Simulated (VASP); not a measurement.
# V3In4CoO16 (a cell with a defect) in VASP: single point with PBEsol

Aim: the single point of V3In4CoO16 (a cell with a defect) with PBEsol.

Everything below comes from runs of VASP 6.6.1. Logs are shortened: lines on timing, memory, paths and dates and some standing lists are left out, and cuts for length are marked.

## 1. The cell of the first run

The cell holds a defect, 24 atoms: a = 5.736 Å, b = 8.547 Å, c = 6.642 Å, α = 90.00°, β = 90.00°, γ = 90.00°.

## 2. Single point, PBEsol, collinear spin, ferromagnetic start

Input file INCAR:

```
SYSTEM = V3In4CoO16
PREC = Accurate
ENCUT = 520
EDIFF = 1E-6
ISMEAR = -1
SIGMA = 0.01
LREAL = Auto
LASPH = .True.
NELM = 150
ALGO = Normal
ISIF = 2
LWAVE = .False.
LCHARG = .False.
ISPIN = 2
MAGMOM = 0 0 0 2 0 0 0 0 0 0 0 0 0 0 0 0 0 0 0 0 0 0 0 0
LORBIT = 11
NUPDOWN = 2.0
LMAXMIX = 4
GGA = PS
NELECT = 198.0
NBANDS = 120
```

Input file KPOINTS:

```
regular mesh
0
Gamma
  1 1 1
  0 0 0
```

Input file POSCAR:

```
V3In4CoO16
1.0
    5.7362480500      0.0000000000      0.0000000000
    0.0000000000      8.5472728100      0.0000000000
    0.0000000000      0.0000000000      6.6422475000
V Co In O
3 1 4 16
Direct
   -0.0005329700      0.3637068900      0.2505210600
    0.4995387000      0.8561404700      0.2505551700
   -0.0004770100      0.6462049000      0.7505136700
    0.4995066900      0.1400230200      0.7505796600
   -0.0075895700      0.0059311300      0.5091845400
    0.5011986000      0.4906483200      0.5033747500
    0.0067402200      0.0058668200     -0.0080501900
    0.4978010500      0.4907534900     -0.0023197100
   -0.0023339900      0.7552852500      0.5432700600
    0.4415753000      0.2577863800      0.5431247700
    0.0262939900      0.2520428300      0.0469360500
    0.5030580200      0.7396798600      0.0490798600
   -0.0273487300      0.2520986100      0.4541586700
    0.4959228500      0.7395895500      0.4519355000
    0.0013936900      0.7552333100      0.9578081400
    0.5574234600      0.2578953800      0.9579019600
    0.2542855000      0.5355231700      0.7529281200
    0.7571114000      0.0148498000      0.7662295700
    0.2420840900      0.9666905800      0.2467522300
    0.7459658400      0.4774445300      0.2472202700
    0.2530269700      0.4773588800      0.2538002600
    0.7570430200      0.9666295000      0.2543820400
    0.2420444800      0.0147389300      0.7349471300
    0.7446667800      0.5356306600      0.7480966500
```

Potentials or basis: VASP PAW PBE potentials, release 64 (V_sv, Co, In_d, O).

Launch:

```
> cat potpaw_PBE.64/V_sv/POTCAR potpaw_PBE.64/Co/POTCAR potpaw_PBE.64/In_d/POTCAR potpaw_PBE.64/O/POTCAR > POTCAR
> mpirun -np 1 vasp_gam > vasp.out
```

OUTCAR:

```text
SYSTEM = V3In4CoO16
   PREC = Accurate
   ENCUT = 520
   EDIFF = 1E-6
   ISMEAR = -1
   LREAL = Auto
   LASPH = .True.
   NELM = 150
   ISIF = 2
   ISPIN = 2
   LORBIT = 11
   NUPDOWN = 2.0
   GGA = PS
   NELECT = 198.0

 ion  position               nearest neighbor table
   1  0.999  0.364  0.251-  11 1.66  13 1.66  21 1.75  20 1.75
   2  0.500  0.856  0.251-  14 1.67  12 1.67  22 1.75  19 1.75
   3  1.000  0.646  0.751-   9 1.66  15 1.66  24 1.74  17 1.74   7 3.47   5 3.47
   4  0.500  0.140  0.751-  16 1.74  10 1.74  23 1.83  18 1.83   6 3.42   8 3.42   7 3.45   5 3.45
                             5 3.51   7 3.51
   5  0.992  0.006  0.509-  23 2.07  13 2.14   9 2.15  18 2.18  22 2.19  19 2.28   7 3.21   7 3.44
                             4 3.45   3 3.47   4 3.51
   6  0.501  0.491  0.503-  10 2.04  14 2.16  24 2.18  21 2.19  20 2.21  17 2.21   8 3.28   8 3.36
                             4 3.42
   7  0.007  0.006  0.992-  18 2.07  11 2.14  15 2.15  23 2.18  19 2.19  22 2.28   5 3.21   5 3.44
                             4 3.45   3 3.47   4 3.51
   8  0.498  0.491  0.998-  16 2.04  12 2.16  17 2.18  20 2.19  21 2.21  24 2.21   6 3.28   6 3.36
                             4 3.42
   9  0.998  0.755  0.543-   3 1.66   5 2.15
  10  0.442  0.258  0.543-   4 1.74   6 2.04
  11  0.026  0.252  0.047-   1 1.66   7 2.14
  12  0.503  0.740  0.049-   2 1.67   8 2.16
  13  0.973  0.252  0.454-   1 1.66   5 2.14
  14  0.496  0.740  0.452-   2 1.67   6 2.16
  15  0.001  0.755  0.958-   3 1.66   7 2.15
  16  0.557  0.258  0.958-   4 1.74   8 2.04
  17  0.254  0.536  0.753-   3 1.74   8 2.18   6 2.21
  18  0.757  0.015  0.766-   4 1.83   7 2.07   5 2.18
  19  0.242  0.967  0.247-   2 1.75   7 2.19   5 2.28
  20  0.746  0.477  0.247-   1 1.75   8 2.19   6 2.21
  21  0.253  0.477  0.254-   1 1.75   6 2.19   8 2.21
  22  0.757  0.967  0.254-   2 1.75   5 2.19   7 2.28
  23  0.242  0.015  0.735-   4 1.83   5 2.07   7 2.18
  24  0.745  0.536  0.748-   3 1.74   6 2.18   8 2.21

  LATTYP: Found a simple orthorhombic cell.
 ALAT       =     5.7362480500
 B/A-ratio  =     1.1579428648
 C/A-ratio  =     1.4900458864

  Lattice vectors:

 A1 = (  -5.7362480500,   0.0000000000,   0.0000000000)
 A2 = (   0.0000000000,   0.0000000000,   6.6422475000)
 A3 = (   0.0000000000,   8.5472728100,   0.0000000000)

Analysis of symmetry for initial positions (statically):
=====================================================================
 Subroutine PRICEL returns:
 Original cell was already a primitive cell.

 Routine SETGRP: Setting up the symmetry group for a
 simple orthorhombic supercell.

 Subroutine GETGRP returns: Found  1 space group operations
 (whereof  1 operations were pure point group operations)
 out of a pool of  8 trial point group operations.

The static configuration has the point symmetry C_1 .

Analysis of symmetry for dynamics (positions and initial velocities):
=====================================================================
 Subroutine PRICEL returns:
 Original cell was already a primitive cell.

 Routine SETGRP: Setting up the symmetry group for a
 simple orthorhombic supercell.

 Subroutine GETGRP returns: Found  1 space group operations
 (whereof  1 operations were pure point group operations)
 out of a pool of  8 trial point group operations.

The dynamic configuration has the point symmetry C_1 .

Analysis of structural, dynamic, and magnetic symmetry:
=====================================================================
 Subroutine PRICEL returns:
 Original cell was already a primitive cell.

 Routine SETGRP: Setting up the symmetry group for a
 simple orthorhombic supercell.

 Subroutine GETGRP returns: Found  1 space group operations
 (whereof  1 operations were pure point group operations)
 out of a pool of  8 trial point group operations.

The overall configuration has the point symmetry C_1 .

 Subroutine INISYM returns: Found  1 space group operations
 (whereof  1 operations are pure point group operations),
 and found     1 'primitive' translations

----------------------------------------------------------------------------------------

                                     Primitive cell

  volume of cell :     325.6646

  direct lattice vectors                    reciprocal lattice vectors
     5.736248050  0.000000000  0.000000000     0.174329979  0.000000000  0.000000000
     0.000000000  8.547272810  0.000000000     0.000000000  0.116996383  0.000000000
     0.000000000  0.000000000  6.642247500     0.000000000  0.000000000  0.150551451

  length of vectors
     5.736248050  8.547272810  6.642247500     0.174329979  0.116996383  0.150551451

  position of ions in fractional coordinates (direct lattice)
     0.999467030  0.363706890  0.250521060
     0.499538700  0.856140470  0.250555170
     0.999522990  0.646204900  0.750513670
     0.499506690  0.140023020  0.750579660
     0.992410430  0.005931130  0.509184540
     0.501198600  0.490648320  0.503374750
[... 16 lines left out ...]
     0.242044480  0.014738930  0.734947130
     0.744666780  0.535630660  0.748096650

  ion indices of the primitive-cell ions
   primitive index   ion index
                 1           1
                 2           2
                 3           3
                 4           4
                 5           5
                 6           6
[... 16 lines left out ...]
                23          23
                24          24

----------------------------------------------------------------------------------------

 KPOINTS: regular mesh

Automatic generation of k-mesh.
 Grid dimensions read from file:
 generate k-points for:    1    1    1

 Generating k-lattice:

  Cartesian coordinates                     Fractional coordinates (reciprocal lattice)
     0.174329979  0.000000000  0.000000000     1.000000000  0.000000000  0.000000000
     0.000000000  0.116996383  0.000000000     0.000000000  1.000000000  0.000000000
     0.000000000  0.000000000  0.150551451     0.000000000  0.000000000  1.000000000

  Length of vectors
     0.174329979  0.116996383  0.150551451

  Shift w.r.t. Gamma in fractional coordinates (k-lattice)
     0.000000000  0.000000000  0.000000000

 Subroutine IBZKPT returns following result:
 ===========================================

 Found      1 irreducible k-points:

 Following reciprocal coordinates:
            Coordinates               Weight
  0.000000  0.000000  0.000000      1.000000
   k-points           NKPTS =      1   k-points in BZ     NKDIM =      1   number of bands    NBANDS=    120
   number of dos      NEDOS =    301   number of ions     NIONS =     24
   total plane-waves  NPLWV = 153600
   dimension x,y,z NGX =    48 NGY =   64 NGZ =   50
   dimension x,y,z NGXF=    96 NGYF=  128 NGZF=  100
   ions per type =               3   1   4  16
   NGX,Y,Z   is equivalent  to a cutoff of  13.91, 12.45, 12.51 a.u.
   NGXF,Y,Z  is equivalent  to a cutoff of  27.82, 24.90, 25.03 a.u.
 SYSTEM =  V3In4CoO16
   PREC   = accura    normal or accurate (medium, high low for compatibility)
   ISTART =      0    job   : 0-new  1-cont  2-samecut
   ICHARG =      2    charge: 1-file 2-atom 10-const
   ISPIN  =      2    spin polarized calculation?
   LNONCOLLINEAR =      F non collinear calculations
   LSORBIT =      F    spin-orbit coupling
   LASPH  =      T    aspherical Exc in radial PAW
   ENCUT  =  520.0 eV  38.22 Ry    6.18 a.u.  10.67 15.89 12.35*2*pi/ulx,y,z
   NELM   =    150;   NELMIN=  2; NELMDL= -5     # of ELM steps
   EDIFF  = 0.1E-05   stopping-criterion for ELM
   LREAL  =      T    real-space projection
   EDIFFG = 0.1E-04   stopping-criterion for IOM
   NSW    =      0    number of steps for IOM
   IBRION =     -1    ionic relax: 0-MD 1-quasi-New 2-CG
   NFREE  =      0    steps in history (QN), initial steepest desc. (CG)
   ISIF   =      2    stress and relaxation
   ISYM   =      2    0-nonsym 1-usesym 2-fastsym
   POTIM  = 0.5000    time-step for ionic-motion
   TEBEG  =    0.0;   TEEND  =   0.0 temperature during run
   PSTRESS=    0.0 pullay stress
   NELECT =     198.0000    total number of electrons
   NUPDOWN=       2.0000    fix difference up-down
   EMIN   =  10.00;   EMAX   =-10.00  energy-range for DOS
   EFERMI =   0.00;   METHOD = LEGACY
   ISMEAR =    -1;   SIGMA  =   0.01  broadening in eV -4-tet -1-fermi 0-gaus
   EFERMI_NEDOS =   21; number of points for ismear=-14 and -15
   IALGO  =     38    algorithm
   IMIX   =      4    mixing-type and parameters
     AMIX     =   0.40;   BMIX     =  1.00
     AMIX_MAG =   1.60;   BMIX_MAG =  1.00
  volume/ion in A,a.u.               =      13.57        91.57
  Fermi-wavevector in a.u.,A,eV,Ry     =   1.386883  2.620828 26.170037  1.923443
  Thomas-Fermi vector in A             =   2.511156
   LORBIT       =     11    0 simple, 1 ext, 2 COOP (PROOUT), +10 PAW based schemes
   GGA     = PS    functional components
   LHFCALC =     F    Hartree Fock is set to
   AEXX    =    0.0000 exact exchange contribution
   IVDW    =     0    specifies the selected vdW correction
   LEPSILON=     F    determine dielectric tensor
   LRPA    =     F    only Hartree local field effects (RPA)
 spin polarized calculation
  energy-cutoff  :      520.00
  volume of cell :      325.66
 maximum number of plane-waves:      4406
 NGX is ok and might be reduce to    42
   NGX = 21   NGY = 31   NGZ = 25

 number of electron     197.9999996 magnetization       1.9999999

 Free energy of the ion-electron system (eV)
  ---------------------------------------------------
  ext. energy  EPLUGINS =         0.00000000
  ---------------------------------------------------
  free energy    TOTEN  =      -165.11671190 eV

  energy without entropy =     -165.11671190  energy(sigma->0) =     -165.11671190

 E-fermi :   5.0799     XC(G=0): -10.3144

 val. band max:        4.8105906353   @ k =   0.0000   0.0000   0.0000
 cond. band min:       5.3130297761   @ k =   0.0000   0.0000   0.0000
 fundamental gap:      0.5024391409
 Fermi energy:         4.6112848057

 spin component 1

 k-point     1 :       0.0000    0.0000    0.0000
  band No.  band energies     occupation
      1     -61.2077      1.00000
      2     -61.0983      1.00000
      3     -61.0875      1.00000
      4     -35.4394      1.00000
      5     -35.3331      1.00000
      6     -35.3187      1.00000
[... 103 lines left out ...]
    110       6.7797      0.00000
    111       7.1699      0.00000
 Fermi energy:         5.0798852999

 spin component 2

 k-point     1 :       0.0000    0.0000    0.0000
  band No.  band energies     occupation
      1     -61.2161      1.00000
      2     -61.1206      1.00000
      3     -61.0959      1.00000
      4     -35.4515      1.00000
      5     -35.3625      1.00000
      6     -35.3241      1.00000
[... 103 lines left out ...]
    110       6.8027      0.00000
    111       7.1872      0.00000
 [bands above 111 left out]

------------------------ aborting loop because EDIFF is reached ----------------------------------------

  FORCE on cell =-STRESS in cart. coord.  units (eV):
  Direction    XX          YY          ZZ          XY          YZ          ZX
  --------------------------------------------------------------------------------------
  -------------------------------------------------------------------------------------
  Total       26.5443782     19.9093492     24.4476872      0.0096170      0.0079398      3.3787082
  in kB      130.5908042     97.9483452    120.2756795      0.0473130      0.0390615     16.6222850
  external PRESSURE =     116.2716096 kB  Pullay stress =       0.0000000 kB

 VOLUME and BASIS-vectors are now :
 -----------------------------------------------------------------------------
  energy-cutoff  :      520.00
  volume of cell :      325.66
      direct lattice vectors                 reciprocal lattice vectors
     5.736248050  0.000000000  0.000000000     0.174329979  0.000000000  0.000000000
     0.000000000  8.547272810  0.000000000     0.000000000  0.116996383  0.000000000
     0.000000000  0.000000000  6.642247500     0.000000000  0.000000000  0.150551451

 POSITION                                       TOTAL-FORCE (eV/Angst)
 -----------------------------------------------------------------------------------
      5.73319      3.10870      1.66402        -0.001176      0.116989     -0.002420
      2.86548      7.31767      1.66425         0.003119      0.138271      0.000113
      5.73351      5.52329      4.98510         0.002886     -0.121012     -0.000780
      2.86529      1.19681      4.98554         0.001742     -0.046289     -0.000390
      5.69271      0.05069      3.38213        -0.008059     -0.002486     -0.023442
      2.87500      4.19371      3.34354         0.008732      0.027627      0.005335
[... 16 lines left out ...]
      1.38843      0.12598      4.88170         0.029127      0.000036      0.015855
      4.27159      4.57818      4.96904        -0.072234     -0.041213     -0.000870
 -----------------------------------------------------------------------------------
    total drift:                               -0.001418     -0.031477      0.006392

  FREE ENERGIE OF THE ION-ELECTRON SYSTEM (eV)
  ---------------------------------------------------
  free  energy   TOTEN  =      -165.1167118983 eV

  energy  without entropy=     -165.1167118983  energy(sigma->0) =     -165.11671190

 total charge

# of ion       s       p       d       tot
------------------------------------------
    1        2.411   6.468   3.431  12.310
    2        2.403   6.460   3.394  12.257
    3        2.415   6.475   3.434  12.324
    4        0.482   0.715   7.329   8.526
    5        0.640   0.665  10.075  11.380
    6        0.675   0.668  10.076  11.418
[... 16 lines left out ...]
   23        1.550   3.457   0.000   5.007
   24        1.568   3.482   0.000   5.050
--------------------------------------------------
tot         35.449  78.009  57.888 171.345

 magnetization (x)

# of ion       s       p       d       tot
------------------------------------------
    1        0.000   0.000  -0.031  -0.030
    2       -0.000   0.000  -0.007  -0.007
    3        0.000   0.000   0.002   0.003
    4        0.004   0.056   1.452   1.512
    5        0.002   0.002   0.002   0.006
    6        0.008   0.002   0.001   0.011
[... 16 lines left out ...]
   23        0.003   0.059   0.000   0.061
   24        0.001   0.002   0.000   0.003
--------------------------------------------------
tot          0.042   0.400   1.423   1.865
```

Wall time 3.8 min (1 thread of AMD EPYC 7R13 (Zen 3), shared host); peak memory 0.47 GiB.

Results:

```yaml
Free_energy: -165.1167 eV
Largest_force: 0.179 eV/Å
Net_moment: 2.00 μB per cell
Site_moments: V -0.03, -0.01, +0.00; Co +1.51; In +0.01; O +0.00, +0.10, +0.01, +0.06 (each value once) μB
Valence_electrons_inside_the_program's_atomic_spheres: V 12.31, 12.26, 12.32; Co 8.53; In 11.38, 11.42 (each value once); O 5.02, 4.97, 5.05, 5.01, 5.03, 5.04 (each value once)
```

Forces in eV/Å, atoms in the order of the input:
```
V   -0.001  0.117 -0.002
V    0.003  0.138  0.000
V    0.003 -0.121 -0.001
Co   0.002 -0.046  0.000
In  -0.008 -0.002 -0.023
In   0.009  0.028  0.005
In   0.017  0.007  0.025
In  -0.017  0.023 -0.003
O   -0.002  0.084 -0.158
O   -0.017 -0.034 -0.035
O    0.018 -0.089 -0.143
O    0.005 -0.100 -0.143
O   -0.017 -0.090  0.141
O   -0.005 -0.101  0.143
O    0.001  0.082  0.158
O    0.016 -0.034  0.037
O    0.070 -0.040  0.000
O   -0.031  0.000 -0.021
O   -0.078  0.047  0.006
O   -0.073  0.060  0.005
O    0.073  0.063 -0.001
O    0.076  0.049 -0.005
O    0.029  0.000  0.016
O   -0.072 -0.041 -0.001
```

Caveat: the k points lie up to 1.10 Å⁻¹ apart; the cell carries a net charge on a neutralising background, which shifts energy and pressure; the cell is charged against a uniform background, so pressure and absolute levels hang on convention; the PAW data sets were made with another functional, which shifts forces and pressure a little; spin-orbit coupling is left out, which moves the levels of the heavy elements; the total moment is fixed, so each spin has its own Fermi level.
